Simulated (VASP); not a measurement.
# Gap, carriers and strain in TlBr, part 4 of 8

Aim: the gap of TlBr, the masses at its band edges and their response to strain. The start is a computed cell from the Materials Project.

VASP 6.6.1, plane waves and PAW; the level of theory is named at each step.

So far, least gap on mesh and path (eV): step 3 (bands on a dense mesh, LDA) 1.93; step 5 (bands with spin-orbit coupling, LDA, spin-orbit coupling) 1.75.

## Step 7: Dielectric tensor, Born charges and zone-centre modes

This step: LDA; plane waves and PAW (Tl_d, Br) (VASP 6.6.1).

Perturbation theory gives the screening, the Born charges and the zone-centre modes; it wants a tight threshold.

Input file INCAR:

```
SYSTEM = TlBr
PREC = Accurate
ENCUT = 400
EDIFF = 1E-08
NELM = 100
ISMEAR = 0
SIGMA = 0.02
LREAL = .FALSE.
ALGO = Normal
GGA = CA
NBANDS = 16
LORBIT = 11
LWAVE = .FALSE.
LCHARG = .FALSE.
KPAR = 4
IBRION = 8
LEPSILON = .TRUE.
```

Input file POSCAR:

```
TlBr
1.0
    0.0000000000      3.3420420000      3.3420420000
    3.3420420000      0.0000000000      3.3420420000
    3.3420420000      3.3420420000      0.0000000000
Tl Br
1 1
Direct
    0.0000000000      0.0000000000      0.0000000000
    0.5000000000      0.5000000000      0.5000000000
```

Input file KPOINTS:

```
Automatic mesh
0
Gamma
10 10 10
0 0 0
```

The projector-augmented-wave data sets are Tl_d and Br (LDA family, release 64).

Launch:

```console
> mpirun -np 4 vasp_std
```

The program printed:

```text
[... set-up lines as in an earlier step ...]
 entering main loop
       N       E                     dE             d eps       ncg     rms          rms(c)
DAV:   1     0.786473642060E+02    0.78647E+02   -0.83026E+03  1584   0.850E+02
DAV:   2    -0.348631462593E+01   -0.82134E+02   -0.80127E+02  1880   0.194E+02
DAV:   3    -0.665075821884E+01   -0.31644E+01   -0.31591E+01  1816   0.341E+01
DAV:   4    -0.667002999200E+01   -0.19272E-01   -0.19271E-01  2008   0.323E+00
DAV:   5    -0.667023840166E+01   -0.20841E-03   -0.20841E-03  1936   0.311E-01    0.275E+00
DAV:   6    -0.647059350325E+01    0.19964E+00   -0.40398E-01  1736   0.286E+00    0.163E+00
DAV:   7    -0.645288064898E+01    0.17713E-01   -0.93594E-02  1808   0.125E+00    0.812E-01
DAV:   8    -0.645194409595E+01    0.93655E-03   -0.11668E-02  1848   0.678E-01    0.154E-01
DAV:   9    -0.645163392224E+01    0.31017E-03   -0.15838E-03  1856   0.199E-01    0.607E-02
DAV:  10    -0.645168425740E+01   -0.50335E-04   -0.11509E-04  1832   0.582E-02    0.103E-02
DAV:  11    -0.645168620692E+01   -0.19495E-05   -0.25434E-06  2016   0.107E-02    0.837E-03
DAV:  12    -0.645168617143E+01    0.35493E-07   -0.12973E-06  1928   0.823E-03    0.319E-03
DAV:  13    -0.645168620607E+01   -0.34638E-07   -0.14169E-07  1888   0.221E-03    0.642E-04
DAV:  14    -0.645168620834E+01   -0.22744E-08   -0.13788E-08  1648   0.615E-04
   1 F= -.64516862E+01 E0= -.64516862E+01  d E =-.365231E-14
 Linear response reoptimize wavefunctions to high precision
DAV:   1    -0.645168620811E+01    0.23078E-09   -0.27407E-09  1616   0.273E-04
DAV:   2    -0.645168620814E+01   -0.24556E-10   -0.11881E-10  1024   0.574E-05
 Linear response G [H, r] |phi>, progress :
  Direction:   1
       N       E                     dE             d eps       ncg     rms
RMM:   1    -0.887906435785E+02   -0.88791E+02    0.19072E+01  2610   0.773E+01
RMM:   2    -0.820020587750E+02    0.67886E+01   -0.48392E+00  2492   0.116E+01
RMM:   3    -0.820535562282E+02   -0.51497E-01   -0.74427E-02  2604   0.144E+00
RMM:   4    -0.820544670834E+02   -0.91086E-03   -0.27161E-03  2763   0.205E-01
RMM:   5    -0.820544595037E+02    0.75797E-05   -0.12047E-04  2819   0.407E-02
RMM:   6    -0.820544604391E+02   -0.93542E-06   -0.23977E-05  2890   0.941E-03
RMM:   7    -0.820544604618E+02   -0.22691E-07   -0.19033E-05  2853   0.351E-03
RMM:   8    -0.820544603614E+02    0.10038E-06   -0.11924E-04  2377   0.213E-03
RMM:   9    -0.820544604293E+02   -0.67848E-07    0.44398E-05  2121   0.187E-03
RMM:  10    -0.820544602193E+02    0.21002E-06    0.32253E-05  1974   0.180E-03
RMM:  11    -0.820544598658E+02    0.35350E-06    0.70353E-06  1889   0.179E-03
RMM:  12    -0.820544603407E+02   -0.47491E-06    0.43290E-05  1821   0.179E-03
 Linear response G [H, r] |phi>, progress :
  Direction:   2
       N       E                     dE             d eps       ncg     rms
RMM:   1    -0.954801423373E+02   -0.95480E+02   -0.43914E+01  2607   0.769E+01
RMM:   2    -0.926774008473E+02    0.28027E+01   -0.41140E+00  2481   0.109E+01
RMM:   3    -0.927194538926E+02   -0.42053E-01   -0.72449E-02  2620   0.145E+00
RMM:   4    -0.927202720794E+02   -0.81819E-03   -0.24808E-03  2806   0.207E-01
RMM:   5    -0.927202710695E+02    0.10100E-05   -0.10399E-04  2875   0.396E-02
RMM:   6    -0.927202682552E+02    0.28142E-05    0.13146E-05  2938   0.963E-03
RMM:   7    -0.927202730704E+02   -0.48151E-05    0.20640E-06  2883   0.395E-03
RMM:   8    -0.927202723966E+02    0.67376E-06   -0.25806E-05  2383   0.273E-03
RMM:   9    -0.927202722422E+02    0.15442E-06   -0.22037E-05  2166   0.250E-03
RMM:  10    -0.927202717272E+02    0.51498E-06   -0.40154E-05  2007   0.245E-03
RMM:  11    -0.927202722131E+02   -0.48588E-06    0.18591E-05  1938   0.244E-03
RMM:  12    -0.927202721565E+02    0.56595E-07   -0.95707E-06  1856   0.244E-03
 Linear response G [H, r] |phi>, progress :
  Direction:   3
       N       E                     dE             d eps       ncg     rms
RMM:   1    -0.868225542203E+02   -0.86823E+02    0.34295E+01  2519   0.766E+01
RMM:   2    -0.821001118729E+02    0.47224E+01   -0.48298E+00  2469   0.114E+01
RMM:   3    -0.821429448014E+02   -0.42833E-01   -0.74666E-02  2624   0.144E+00
RMM:   4    -0.821436987267E+02   -0.75393E-03   -0.26144E-03  2762   0.200E-01
RMM:   5    -0.821436964521E+02    0.22746E-05   -0.11424E-04  2806   0.400E-02
RMM:   6    -0.821436954157E+02    0.10365E-05    0.85979E-07  2872   0.933E-03
RMM:   7    -0.821436969450E+02   -0.15293E-05    0.25634E-05  2729   0.365E-03
RMM:   8    -0.821436971773E+02   -0.23230E-06   -0.72651E-05  2328   0.234E-03
RMM:   9    -0.821436971354E+02    0.41868E-07   -0.68812E-05  2072   0.210E-03
RMM:  10    -0.821436969200E+02    0.21541E-06   -0.58700E-05  1913   0.204E-03
RMM:  11    -0.821436970128E+02   -0.92803E-07   -0.85135E-05  1817   0.204E-03
RMM:  12    -0.821436969025E+02    0.11034E-06   -0.64974E-05  1782   0.203E-03
 Linear response to external field (no local field effect), progress :
  Direction:   1
       N       E                     dE             d eps       ncg     rms          rms(c)
RMM:   1    -0.746177181177E+00   -0.74618E+00   -0.30077E+00  3013   0.341E+00
RMM:   2    -0.777654298114E+00   -0.31477E-01   -0.14083E-02  2508   0.525E-01
RMM:   3    -0.777769376431E+00   -0.11508E-03   -0.25229E-04  2520   0.692E-02
RMM:   4    -0.777768550065E+00    0.82637E-06   -0.11751E-05  2532   0.114E-02
RMM:   5    -0.777768430689E+00    0.11938E-06   -0.78982E-07  2559   0.239E-03
RMM:   6    -0.777768421036E+00    0.96529E-08   -0.85316E-08  2226   0.572E-04
 change of polarisation eV/A/(eV/A) component  1 :     1.556     0.290     0.150
 dielectric tensor                  component  1 :     4.770     0.704     0.362
 Linear response to external field (no local field effect), progress :
  Direction:   2
       N       E                     dE             d eps       ncg     rms          rms(c)
RMM:   1    -0.126411876054E+01   -0.12641E+01   -0.57707E+00  2992   0.390E+00
RMM:   2    -0.130904034696E+01   -0.44922E-01   -0.23009E-02  2482   0.611E-01
RMM:   3    -0.130925270213E+01   -0.21236E-03   -0.31603E-04  2517   0.828E-02
RMM:   4    -0.130925346096E+01   -0.75883E-06   -0.12892E-05  2543   0.126E-02
RMM:   5    -0.130925333629E+01    0.12467E-06   -0.68834E-07  2557   0.260E-03
RMM:   6    -0.130925333009E+01    0.62040E-08   -0.65264E-08  2219   0.600E-04
 change of polarisation eV/A/(eV/A) component  2 :     0.290     2.619    -0.241
 dielectric tensor                  component  2 :     0.703     7.347    -0.584
 Linear response to external field (no local field effect), progress :
  Direction:   3
       N       E                     dE             d eps       ncg     rms          rms(c)
RMM:   1    -0.830458595932E+00   -0.83046E+00   -0.35792E+00  2901   0.340E+00
RMM:   2    -0.861374007003E+00   -0.30915E-01   -0.18410E-02  2513   0.559E-01
RMM:   3    -0.861514033865E+00   -0.14003E-03   -0.28453E-04  2477   0.731E-02
RMM:   4    -0.861513321296E+00    0.71257E-06   -0.12571E-05  2527   0.118E-02
RMM:   5    -0.861513207524E+00    0.11377E-06   -0.80920E-07  2508   0.251E-03
RMM:   6    -0.861513198840E+00    0.86835E-08   -0.91018E-08  2163   0.604E-04
 change of polarisation eV/A/(eV/A) component  3 :     0.150    -0.241     1.723
 dielectric tensor                  component  3 :     0.362    -0.584     5.176
 Linear response to external field, progress :
  Direction:   1
       N       E                     dE             d eps       ncg     rms          rms(c)
RMM:   1    -0.947129297669E+00   -0.94713E+00   -0.41213E+00  6384   0.356E+00
RMM:   2    -0.982690018079E+00   -0.35561E-01   -0.18501E-02  5420   0.565E-01    0.187E+00
RMM:   3    -0.884110971329E+00    0.98579E-01   -0.10660E-01  4737   0.178E+00    0.891E-01
RMM:   4    -0.896272526302E+00   -0.12162E-01   -0.69748E-02  5322   0.136E+00    0.257E-01
RMM:   5    -0.911728468511E+00   -0.15456E-01   -0.23651E-03  5458   0.280E-01    0.396E-02
RMM:   6    -0.913498818338E+00   -0.17703E-02   -0.66420E-05  5525   0.454E-02    0.163E-02
RMM:   7    -0.914704379957E+00   -0.12056E-02   -0.11916E-05  5468   0.180E-02    0.635E-03
RMM:   8    -0.914737896711E+00   -0.33517E-04   -0.81738E-07  5409   0.386E-03    0.228E-03
RMM:   9    -0.914735306273E+00    0.25904E-05   -0.19153E-07  5541   0.242E-03    0.496E-04
RMM:  10    -0.914728800115E+00    0.65062E-05    0.12295E-08  5527   0.578E-04    0.126E-04
RMM:  11    -0.914728738595E+00    0.61520E-07    0.16111E-07  5124   0.218E-04    0.243E-05
RMM:  12    -0.914728570034E+00    0.16856E-06    0.26306E-07  3076   0.725E-05    0.778E-06
 change of polarisation eV/A/(eV/A) component  1 :     1.698     0.153     0.068
 dielectric tensor                  component  1 :     5.116     0.370     0.166
 Linear response to external field, progress :
  Direction:   2
       N       E                     dE             d eps       ncg     rms          rms(c)
RMM:   1    -0.946812819574E+00   -0.94681E+00   -0.41182E+00  6398   0.357E+00
RMM:   2    -0.982689289856E+00   -0.35876E-01   -0.18497E-02  5418   0.564E-01    0.187E+00
RMM:   3    -0.884110322027E+00    0.98579E-01   -0.10665E-01  4742   0.178E+00    0.891E-01
RMM:   4    -0.896272046352E+00   -0.12162E-01   -0.69763E-02  5334   0.136E+00    0.257E-01
RMM:   5    -0.911732117209E+00   -0.15460E-01   -0.23651E-03  5461   0.280E-01    0.396E-02
RMM:   6    -0.913498744864E+00   -0.17666E-02   -0.66481E-05  5527   0.455E-02    0.163E-02
RMM:   7    -0.914704902612E+00   -0.12062E-02   -0.11910E-05  5471   0.180E-02    0.636E-03
RMM:   8    -0.914738061213E+00   -0.33159E-04   -0.80717E-07  5418   0.387E-03    0.228E-03
RMM:   9    -0.914735668440E+00    0.23928E-05   -0.19417E-07  5549   0.242E-03    0.496E-04
RMM:  10    -0.914729102547E+00    0.65659E-05   -0.46155E-08  5523   0.583E-04    0.127E-04
RMM:  11    -0.914729096903E+00    0.56443E-08   -0.12703E-07  5132   0.221E-04    0.240E-05
RMM:  12    -0.914728932074E+00    0.16483E-06    0.63400E-08  3145   0.756E-05    0.794E-06
 change of polarisation eV/A/(eV/A) component  2 :     0.086     1.698    -0.018
 dielectric tensor                  component  2 :     0.209     5.116    -0.044
 Linear response to external field, progress :
  Direction:   3
       N       E                     dE             d eps       ncg     rms          rms(c)
RMM:   1    -0.946812752625E+00   -0.94681E+00   -0.41182E+00  6396   0.357E+00
RMM:   2    -0.982689905522E+00   -0.35877E-01   -0.18519E-02  5417   0.564E-01    0.187E+00
RMM:   3    -0.884110420938E+00    0.98579E-01   -0.10664E-01  4742   0.178E+00    0.891E-01
RMM:   4    -0.896272205639E+00   -0.12162E-01   -0.69774E-02  5335   0.136E+00    0.257E-01
RMM:   5    -0.911731904913E+00   -0.15460E-01   -0.23655E-03  5459   0.280E-01    0.396E-02
RMM:   6    -0.913498885425E+00   -0.17670E-02   -0.66502E-05  5531   0.455E-02    0.163E-02
RMM:   7    -0.914704803934E+00   -0.12059E-02   -0.11915E-05  5477   0.180E-02    0.636E-03
RMM:   8    -0.914738002681E+00   -0.33199E-04   -0.80362E-07  5420   0.386E-03    0.228E-03
RMM:   9    -0.914735668199E+00    0.23345E-05   -0.18353E-07  5535   0.242E-03    0.496E-04
RMM:  10    -0.914729105838E+00    0.65624E-05    0.40279E-09  5551   0.583E-04    0.127E-04
RMM:  11    -0.914729095625E+00    0.10213E-07    0.85321E-08  5107   0.221E-04    0.240E-05
RMM:  12    -0.914728932561E+00    0.16306E-06    0.93850E-08  3146   0.755E-05    0.791E-06
 change of polarisation eV/A/(eV/A) component  3 :    -0.013     0.052     1.698
 dielectric tensor                  component  3 :    -0.032     0.127     5.116
 Linear response DOF=           2
 Linear response progress:
  Degree of freedom:   1/  2
       N       E                     dE             d eps       ncg     rms          rms(c)
RMM:   1    -0.342261936035E+00   -0.34226E+00   -0.25104E-01  5347   0.352E+00
RMM:   2    -0.343252090573E+00   -0.99015E-03   -0.29759E-03  5024   0.409E-01    0.310E-02
RMM:   3    -0.343048831883E+00    0.20326E-03   -0.53249E-05  5783   0.529E-02    0.162E-02
RMM:   4    -0.342797497637E+00    0.25133E-03   -0.62460E-06  5777   0.151E-02    0.296E-03
RMM:   5    -0.342801886377E+00   -0.43887E-05   -0.12905E-07  6073   0.223E-03    0.160E-03
RMM:   6    -0.342811119927E+00   -0.92335E-05   -0.10645E-07  5720   0.195E-03    0.456E-04
RMM:   7    -0.342813339723E+00   -0.22198E-05   -0.92082E-09  6114   0.396E-04    0.186E-04
RMM:   8    -0.342814632189E+00   -0.12925E-05   -0.77608E-09  5787   0.272E-04    0.311E-05
RMM:   9    -0.342814479218E+00    0.15297E-06   -0.62652E-09  6322   0.929E-05    0.121E-05
RMM:  10    -0.342814410897E+00    0.68322E-07   -0.62384E-09  6209   0.672E-05    0.203E-06
RMM:  11    -0.342814396930E+00    0.13967E-07   -0.61407E-09  6110   0.582E-05    0.432E-07
RMM:  12    -0.342814394125E+00    0.28048E-08   -0.64742E-09  3973   0.563E-05    0.340E-07
 first order change of Fermi-energy  -0.66327E-05
 force on displaced ion       1 direction 1 :  -0.343   0.000   0.000
 Born effective charge ion    1 direction 1 :   1.902   0.000   0.000
 Linear response progress:
  Degree of freedom:   2/  2
       N       E                     dE             d eps       ncg     rms          rms(c)
RMM:   1    -0.143537827016E+00   -0.14354E+00    0.91309E-02  6615   0.154E+00
RMM:   2    -0.142569084712E+00    0.96874E-03   -0.21607E-03  5066   0.230E-01    0.447E-02
RMM:   3    -0.142826983053E+00   -0.25790E-03   -0.53668E-05  5303   0.347E-02    0.227E-02
RMM:   4    -0.143107553156E+00   -0.28057E-03   -0.21670E-05  5155   0.209E-02    0.562E-03
RMM:   5    -0.143135423994E+00   -0.27871E-04   -0.14405E-06  5516   0.606E-03    0.295E-03
RMM:   6    -0.143125232757E+00    0.10191E-04   -0.49141E-08  5555   0.941E-04    0.184E-03
RMM:   7    -0.143118895821E+00    0.63369E-05   -0.17223E-08  5523   0.586E-04    0.304E-04
RMM:   8    -0.143116330409E+00    0.25654E-05   -0.64790E-09  5474   0.174E-04    0.553E-05
RMM:   9    -0.143115710422E+00    0.61999E-06   -0.59826E-09  5539   0.815E-05    0.464E-05
RMM:  10    -0.143115876440E+00   -0.16602E-06   -0.54076E-09  5728   0.448E-05    0.692E-06
RMM:  11    -0.143115946700E+00   -0.70260E-07   -0.66173E-10  5031   0.355E-05    0.387E-06
RMM:  12    -0.143115969818E+00   -0.23117E-07   -0.10544E-09  4771   0.324E-05    0.186E-07
RMM:  13    -0.143115967592E+00    0.22252E-08   -0.10840E-08  2748   0.312E-05    0.887E-08
 first order change of Fermi-energy   0.14283E-02
 force on displaced ion       2 direction 1 :  -0.334   0.000   0.000
 Born effective charge ion    2 direction 1 :  -1.902   0.000   0.000
 Born effective charges drift removed
 Linear response finished
```

The job ended after 3.7 min (4 MPI ranks of AMD EPYC 7R43, shared host; peak memory 1.4 GiB).

Parts of OUTCAR (step 7):

```text
   k-points           NKPTS =     47   k-points in BZ     NKDIM =     47   number of bands    NBANDS=     16

   NELECT =      20.0000    total number of electrons

  Total       -1.1050603     -1.1050603     -1.1050603     -0.0000000      0.0000000     -0.0000000
  in kB      -23.7154216    -23.7154216    -23.7154216     -0.0000000      0.0000000     -0.0000000
  external PRESSURE =     -23.7154216 kB  Pullay stress =       0.0000000 kB

 POSITION                                       TOTAL-FORCE (eV/Angst)
 -----------------------------------------------------------------------------------
      0.00000      0.00000      0.00000         0.000000     -0.000000     -0.000000
      3.34204      3.34204      3.34204        -0.000000      0.000000      0.000000
 -----------------------------------------------------------------------------------
    total drift:                                0.000000     -0.000000     -0.000000

 MACROSCOPIC STATIC DIELECTRIC TENSOR (including local field effects in DFT)
 ------------------------------------------------------
           5.116420     0.000000    -0.000000
           0.000000     5.116420    -0.000000
          -0.000000     0.000000     5.116420
 ------------------------------------------------------

 PIEZOELECTRIC TENSOR (including local field effects)  for field in x, y, z        (C/m^2)
          XX          YY          ZZ          XY          YZ          ZX
  --------------------------------------------------------------------------------
  x     0.00000     0.00000     0.00000     0.00000     0.00000     0.00000
  y     0.00000     0.00000     0.00000     0.00000     0.00000     0.00000
  z     0.00000     0.00000     0.00000     0.00000     0.00000     0.00000

 BORN EFFECTIVE CHARGES (including local field effects) (in |e|, cummulative output)
 ---------------------------------------------------------------------------------
 ion    1
    1     1.90194     0.00000     0.00000
    2     0.00000     1.90194     0.00000
    3     0.00000     0.00000     1.90194
 ion    2
    1    -1.90194     0.00000     0.00000
    2     0.00000    -1.90194     0.00000
    3     0.00000     0.00000    -1.90194

 Eigenvectors and eigenvalues of the dynamical matrix
 ----------------------------------------------------

   1 f  =    1.196715 THz     7.519183 2PiTHz   39.918121 cm-1     4.949214 meV
             X         Y         Z           dx          dy          dz
      0.000000  0.000000  0.000000     0.000000    0.000000   -0.535104
      3.342042  3.342042  3.342042     0.000000    0.000000    0.844786

   2 f  =    1.196715 THz     7.519183 2PiTHz   39.918121 cm-1     4.949214 meV
             X         Y         Z           dx          dy          dz
      0.000000  0.000000  0.000000    -0.000000   -0.535104   -0.000000
      3.342042  3.342042  3.342042     0.000000    0.844786   -0.000000

   3 f  =    1.196715 THz     7.519183 2PiTHz   39.918121 cm-1     4.949214 meV
             X         Y         Z           dx          dy          dz
      0.000000  0.000000  0.000000     0.535104   -0.000000    0.000000
      3.342042  3.342042  3.342042    -0.844786    0.000000   -0.000000

   4 f/i=    0.006989 THz     0.043913 2PiTHz    0.233126 cm-1     0.028904 meV
             X         Y         Z           dx          dy          dz
      0.000000  0.000000  0.000000     0.828467   -0.163660    0.022845
      3.342042  3.342042  3.342042     0.524767   -0.103665    0.014471

   5 f/i=    0.006989 THz     0.043913 2PiTHz    0.233126 cm-1     0.028904 meV
             X         Y         Z           dx          dy          dz
      0.000000  0.000000  0.000000     0.013936    0.185571    0.824035
      3.342042  3.342042  3.342042     0.008827    0.117544    0.521960

   6 f/i=    0.006989 THz     0.043913 2PiTHz    0.233126 cm-1     0.028904 meV
             X         Y         Z           dx          dy          dz
      0.000000  0.000000  0.000000     0.164658    0.807739   -0.184686
      3.342042  3.342042  3.342042     0.104298    0.511638   -0.116984

 MACROSCOPIC STATIC DIELECTRIC TENSOR IONIC CONTRIBUTION
 ------------------------------------------------------
          25.898488    -0.000000    -0.000000
          -0.000000    25.898488     0.000000
          -0.000000     0.000000    25.898488
 ------------------------------------------------------

 ELASTIC MODULI CONTR FROM IONIC RELAXATION (kBar)
 Direction    XX          YY          ZZ          XY          YZ          ZX
 --------------------------------------------------------------------------------
 XX           0.0000      0.0000      0.0000      0.0000      0.0000      0.0000
 YY           0.0000      0.0000      0.0000      0.0000      0.0000      0.0000
 ZZ           0.0000      0.0000      0.0000      0.0000      0.0000      0.0000
 XY           0.0000      0.0000      0.0000      0.0000      0.0000      0.0000
 YZ           0.0000      0.0000      0.0000      0.0000      0.0000      0.0000
 ZX           0.0000      0.0000      0.0000      0.0000      0.0000      0.0000
 --------------------------------------------------------------------------------

 PIEZOELECTRIC TENSOR IONIC CONTR  for field in x, y, z        (C/m^2)
          XX          YY          ZZ          XY          YZ          ZX
  --------------------------------------------------------------------------------
  x     0.00000     0.00000     0.00000     0.00000     0.00000     0.00000
  y     0.00000     0.00000     0.00000     0.00000     0.00000     0.00000
  z     0.00000     0.00000     0.00000     0.00000     0.00000     0.00000

[... 8 parts as in an earlier step ...]

[... 2 further parts left out ...]
```

Energies printed during the response cycles are not total energies of the cell. The dielectric response converges more slowly with the mesh than energies do, so tensor and charges may still move on a finer one.

This step gave:

```
bands                     : 16
irreducible k-points      : 47
pressure of the cell      : -2.372 GPa
largest force of the cell : 0 eV/Å
Fermi energy              : 1.218 eV
```

Electronic dielectric tensor with local fields:

```
5.12 0.00 0.00
0.00 5.12 0.00
0.00 0.00 5.12
```

Ionic part of the static dielectric tensor:

```
25.90  0.00  0.00
 0.00 25.90  0.00
 0.00  0.00 25.90
```

(Continued in part 5 of 8.)

[Lines on the potential files, build, host, timing and source positions are cut from VASP's logs without a mark.]

[Logs are printed without paths, hosts, clocks, repeated set-up lines and the standing remarks that a program may print on its own settings, such as how far it seeks lower states.]

[Hosts, paths, dates, database ids (printed as entryN), source tags and the programs' standing remarks are cut or masked in the printed files.]

[In band tables of VASP the shares of atoms and orbitals are scaled to a sum of 1 inside the atoms' spheres.]
